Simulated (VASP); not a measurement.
# Lattice of MgAu across functionals and dispersion corrections

Aim: relax MgAu at several levels and hold each cell against experiment. The levels: PBEsol, LDA, PBE, r2SCAN and PBEsol + D3(BJ). The start is a cell from a database of measured crystal structures.

Method: PBEsol; plane waves and PAW (Mg, Au), in the first sound run; inputs show where later runs differ, in VASP 6.6.1.

Most raw output is cut from this account.

**1. The structure**

Before any relaxation, the start is as follows. The structure is cubic, space group Pm-3m (No. 221). The conventional cell has a = 3.270 Å, b = 3.270 Å, c = 3.270 Å, α = 90.00°, β = 90.00°, γ = 90.00°. Nearest to Mg lie 8 Au at 2.83 Å. Nearest to Au lie 8 Mg at 2.83 Å. Farther neighbours are not listed.

**2. Relaxation with PBEsol**

The start need not lie at this functional's minimum. ISIF = 3 frees volume, shape and positions, and EDIFFG sets the threshold on forces and stress at which the search stops. PBEsol restores the gradient expansion of exchange and is tuned for the cells of solids.

File INCAR:

```
SYSTEM = MgAu
PREC = Accurate
ENCUT = 520
EDIFF = 1E-06
NELM = 100
ISMEAR = -1
SIGMA = 0.05
LREAL = .FALSE.
ALGO = Normal
GGA = PS
NBANDS = 12
LASPH = .TRUE.
LORBIT = 11
LWAVE = .FALSE.
LCHARG = .FALSE.
KPAR = 2
IBRION = 2
NSW = 60
ISIF = 3
EDIFFG = -0.01
```

File POSCAR:

```
MgAu
1.0
    3.2700000000      0.0000000000      0.0000000000
    0.0000000000      3.2700000000      0.0000000000
    0.0000000000      0.0000000000      3.2700000000
Mg Au
1 1
Direct
    0.5000000000      0.5000000000      0.5000000000
    0.0000000000      0.0000000000      0.0000000000
```

File KPOINTS:

```
Automatic mesh
0
Gamma
6 6 6
0 0 0
```

The projector-augmented-wave data sets are Mg and Au (PBE family, release 64).

Run with:

```sh
$ mpirun -np 2 vasp_std
```

Elapsed: 10 s, on 2 MPI ranks of Intel Xeon Platinum 8488C (Sapphire Rapids), shared host; peak memory 0.26 GiB; 11 s of CPU time.

This run has no spin polarisation. Its electron count is odd, so without a moment it is a metal by construction. The k-mesh is coarse for a metal. The PAW data sets were made with PBE, which is usual practice but a small mismatch for other functionals. The run keeps the 48 symmetry operations of its start, so it cannot find a distortion of lower symmetry.

The steps of the relaxation:

| step | energy less that of the first step (eV) | largest force (eV/Å) | pressure (GPa) | volume (Å³) |
| --- | --- | --- | --- | --- |
| 1 | 0.0000 | 0.0000 | -0.86 | 34.97 |
| 2 | -0.0007 | 0.0000 | 0.40 | 34.49 |
| 3 | -0.0009 | 0.0000 | 0.03 | 34.63 |

| conventional cell, symmetrised | before | after | change |
| --- | --- | --- | --- |
| a (Å) | 3.270 | 3.260 | -0.3 % |
| b (Å) | 3.270 | 3.260 | -0.3 % |
| c (Å) | 3.270 | 3.260 | -0.3 % |
| volume (Å³/atom) | 17.48 | 17.32 | -0.9 % |

Final coordinates:

```cif
data_structure
_symmetry_space_group_name_H-M 'P 1'
_symmetry_Int_Tables_number 1
_cell_length_a 3.2596
_cell_length_b 3.2596
_cell_length_c 3.2596
_cell_angle_alpha 90.000
_cell_angle_beta 90.000
_cell_angle_gamma 90.000
_cell_volume 34.63
loop_
_atom_site_label
_atom_site_type_symbol
_atom_site_fract_x
_atom_site_fract_y
_atom_site_fract_z
_atom_site_occupancy
Mg1 Mg 0.50000 0.50000 0.50000 1
Au2 Au 0.00000 0.00000 0.00000 1
```

This step gave:

```
electrons                       : 13
bands                           : 12
irreducible k-points            : 20
symmetry operations             : 48
free energy (TOTEN)             : -6.821 eV
energy at zero smearing         : -6.818 eV
Fermi energy                    : 6.777 eV
pressure                        : 0.02546 GPa
metallic                        : yes
SCF cycles over all ionic steps : 22
```

It ends with forces that vanish by symmetry and a pressure of 0.03 GPa. The volume lies -0.9 % from that of the database's start, which holds the thermal and zero-point expansion of its experiment. The conventional cell has a = 3.260 Å.

**3. Relaxation with LDA**

This step: LDA; plane waves and PAW (Mg, Au) (VASP 6.6.1).

LDA, the lowest rung, knows the local density alone.

Changes to INCAR since step 2:

```diff
@@ -9,3 +9,3 @@
 ALGO = Normal
-GGA = PS
+GGA = CA
 NBANDS = 12
```

POSCAR is that of step 2.

KPOINTS is that of step 2.

Run with:

```sh
$ mpirun -np 2 vasp_std
```

Elapsed: 9.4 s, on 2 MPI ranks; peak memory 0.25 GiB; 8.8 s of CPU time.

The PAW data sets were made with PBE, though LDA sets exist; this is a small mismatch.

The steps of the relaxation:

| step | energy less that of the first step (eV) | largest force (eV/Å) | pressure (GPa) | volume (Å³) |
| --- | --- | --- | --- | --- |
| 1 | 0.0000 | 0.0000 | -3.67 | 34.97 |
| 2 | -0.0121 | 0.0000 | 2.07 | 32.98 |
| 3 | -0.0161 | 0.0000 | 0.02 | 33.62 |

| conventional cell, symmetrised | before | after | change |
| --- | --- | --- | --- |
| a (Å) | 3.270 | 3.227 | -1.3 % |
| b (Å) | 3.270 | 3.227 | -1.3 % |
| c (Å) | 3.270 | 3.227 | -1.3 % |
| volume (Å³/atom) | 17.48 | 16.81 | -3.9 % |

The relaxed structure:

```cif
data_structure
_symmetry_space_group_name_H-M 'P 1'
_symmetry_Int_Tables_number 1
_cell_length_a 3.2274
_cell_length_b 3.2274
_cell_length_c 3.2274
_cell_angle_alpha 90.000
_cell_angle_beta 90.000
_cell_angle_gamma 90.000
_cell_volume 33.62
loop_
_atom_site_label
_atom_site_type_symbol
_atom_site_fract_x
_atom_site_fract_y
_atom_site_fract_z
_atom_site_occupancy
Mg1 Mg 0.50000 0.50000 0.50000 1
Au2 Au 0.00000 0.00000 0.00000 1
```

Numbers from this step:

| Quantity | Value |
| --- | --- |
| free energy (TOTEN) | -7.494 eV |
| energy at zero smearing | -7.491 eV |
| Fermi energy | 6.957 eV |
| pressure | 0.02053 GPa |
| SCF cycles over all ionic steps | 24 |

It ends at 16.81 Å³/atom, -3.9 % from the start, with 0.02 GPa left. The conventional cell has a = 3.227 Å.

**4. Relaxation with PBE**

This step: PBE; plane waves and PAW (Mg, Au) (VASP 6.6.1).

PBE, the usual starting point, adds the gradient of the density.

Changes to INCAR since step 3:

```diff
@@ -9,3 +9,3 @@
 ALGO = Normal
-GGA = CA
+GGA = PE
 NBANDS = 12
```

POSCAR is that of step 3.

KPOINTS is that of step 3.

Run with:

```sh
$ mpirun -np 2 vasp_std
```

Elapsed: 11 s, on 2 MPI ranks; peak memory 0.26 GiB; 12 s of CPU time.

Step by step:

| step | energy less that of the first step (eV) | largest force (eV/Å) | pressure (GPa) | volume (Å³) |
| --- | --- | --- | --- | --- |
| 1 | 0.0000 | 0.0000 | 2.91 | 34.97 |
| 2 | -0.0085 | 0.0000 | -1.04 | 36.60 |
| 3 | -0.0101 | 0.0000 | 0.00 | 36.12 |

| conventional cell, symmetrised | before | after | change |
| --- | --- | --- | --- |
| a (Å) | 3.270 | 3.306 | +1.1 % |
| b (Å) | 3.270 | 3.306 | +1.1 % |
| c (Å) | 3.270 | 3.306 | +1.1 % |
| volume (Å³/atom) | 17.48 | 18.06 | +3.3 % |

Final coordinates:

```xyz
2
Lattice="3.3055 0.0000 0.0000 0.0000 3.3055 0.0000 0.0000 0.0000 3.3055" Properties=species:S:1:pos:R:3 pbc="T T T"
Mg    1.6528    1.6528    1.6528
Au    0.0000    0.0000    0.0000
```

It ends at 18.06 Å³/atom, +3.3 % from the start, with 0.00 GPa left. The conventional cell has a = 3.306 Å.

**5. Relaxation with r2SCAN**

This step: r2SCAN; plane waves and PAW (Mg, Au) (VASP 6.6.1).

r2SCAN adds the kinetic-energy density, costs more than a GGA and is run with LASPH.

Changes to INCAR since step 4:

```diff
@@ -9,5 +9,5 @@
 ALGO = Normal
-GGA = PE
+METAGGA = R2SCAN
+LASPH = .TRUE.
 NBANDS = 12
-LASPH = .TRUE.
 LORBIT = 11
```

POSCAR is that of step 4.

KPOINTS is that of step 4.

Run with:

```sh
$ mpirun -np 2 vasp_std
```

Elapsed: 13 s, on 2 MPI ranks; peak memory 0.27 GiB; 16 s of CPU time.

Little changed from the start: no atom moved by 0.005 Å and no cell edge by 0.1 %.

It ends at 17.48 Å³/atom, under 0.05 % from the start, with 0.07 GPa left. The conventional cell has a = 3.270 Å.

**6. Relaxation with PBEsol + D3(BJ)**

This step: PBEsol with D3(BJ); plane waves and PAW (Mg, Au) (VASP 6.6.1).

A dispersion term adds the long-range attraction that semilocal functionals lack. D3 with Becke-Johnson damping keeps a finite attraction at short range.

Changes to INCAR since step 5:

```diff
@@ -9,5 +9,6 @@
 ALGO = Normal
-METAGGA = R2SCAN
+GGA = PS
+IVDW = 12
+NBANDS = 12
 LASPH = .TRUE.
-NBANDS = 12
 LORBIT = 11
```

POSCAR is that of step 5.

KPOINTS is that of step 5.

Run with:

```sh
$ mpirun -np 2 vasp_std
```

Elapsed: 10 s, on 2 MPI ranks; peak memory 0.29 GiB.

Dispersion corrections of this kind ignore metallic screening and tend to overbind metals.

It ends at 16.53 Å³/atom, -5.5 % from the start, with 0.01 GPa left. The conventional cell has a = 3.209 Å. Against plain PBEsol, the dispersion term moves a by -1.5 %.

**7. The cells as a table**

This step: relaxed cells at several levels; plane waves and PAW (VASP 6.6.1).

No new run; the numbers come from the runs before.

Lengths are those of the conventional cell; cost is the wall time of each run, as given at its step, times its ranks, without the set-up around it. Results by level, by row:

| level | volume (Å³/atom) | change from the start (%) | a (Å) | cost (core minutes) |
| --- | --- | --- | --- | --- |
| PBEsol | 17.32 | -0.9 | 3.26 | 0.333 |
| LDA | 16.81 | -3.9 | 3.227 | 0.313 |
| PBE | 18.06 | 3.3 | 3.306 | 0.36 |
| r2SCAN | 17.48 | 0 | 3.27 | 0.447 |
| PBEsol + D3(BJ) | 16.53 | -5.5 | 3.209 | 0.347 |

**8. Outcome**

```
volume, PBEsol          : 17.32 Å³/atom
volume, LDA             : 16.81 Å³/atom
volume, PBE             : 18.06 Å³/atom
volume, r2SCAN          : 17.48 Å³/atom
volume, PBEsol + D3(BJ) : 16.53 Å³/atom
```

For MgAu the levels give volumes between 16.53 Å³/atom (PBEsol + D3(BJ)) and 18.06 Å³/atom (PBE), a spread of 9.3 %, while the cost of the finished runs spans a factor of 1.4. Against the volume of the start, a cell from experiment, r2SCAN comes nearest (under 0.05 %) and PBEsol + D3(BJ) lies farthest (-5.5 %); thermal expansion is in that cell alone. Within 2 % of it: PBEsol and r2SCAN. The costs hold the number of ionic steps as well as the price of the functional. Adding D3(BJ) to PBEsol changes the volume by -4.6 % (a by -1.5 %). Pairwise corrections of the D and TS kind ignore the screening in a metal, so they may overbind here. Within 0.02 Å all end in space group Pm-3m; the runs can't lower the symmetry of the start. The k-sampling is coarse for a metal, so the Fermi level, pressures and the shape of the cell carry errors. Spin-orbit coupling is left out. Each is a single relaxation on the plane waves of the start cell, so larger changes of volume carry a basis-set error that was not tested here. Zero-point and thermal expansion are not included.

[Lines on the potential files, build, host, timing and source positions are cut from VASP's logs without a mark.]

[Logs are printed without paths, hosts, clocks, repeated set-up lines and the standing remarks that a program may print on its own settings, such as how far it seeks lower states.]

[Hosts, paths, dates, database ids (printed as entryN), source tags and the programs' standing remarks are cut or masked in the printed files.]

[A measured line is paired with the nearest computed mode of its activity, which favours agreement.]

[In band tables of VASP the shares of atoms and orbitals are scaled to a sum of 1 inside the atoms' spheres.]
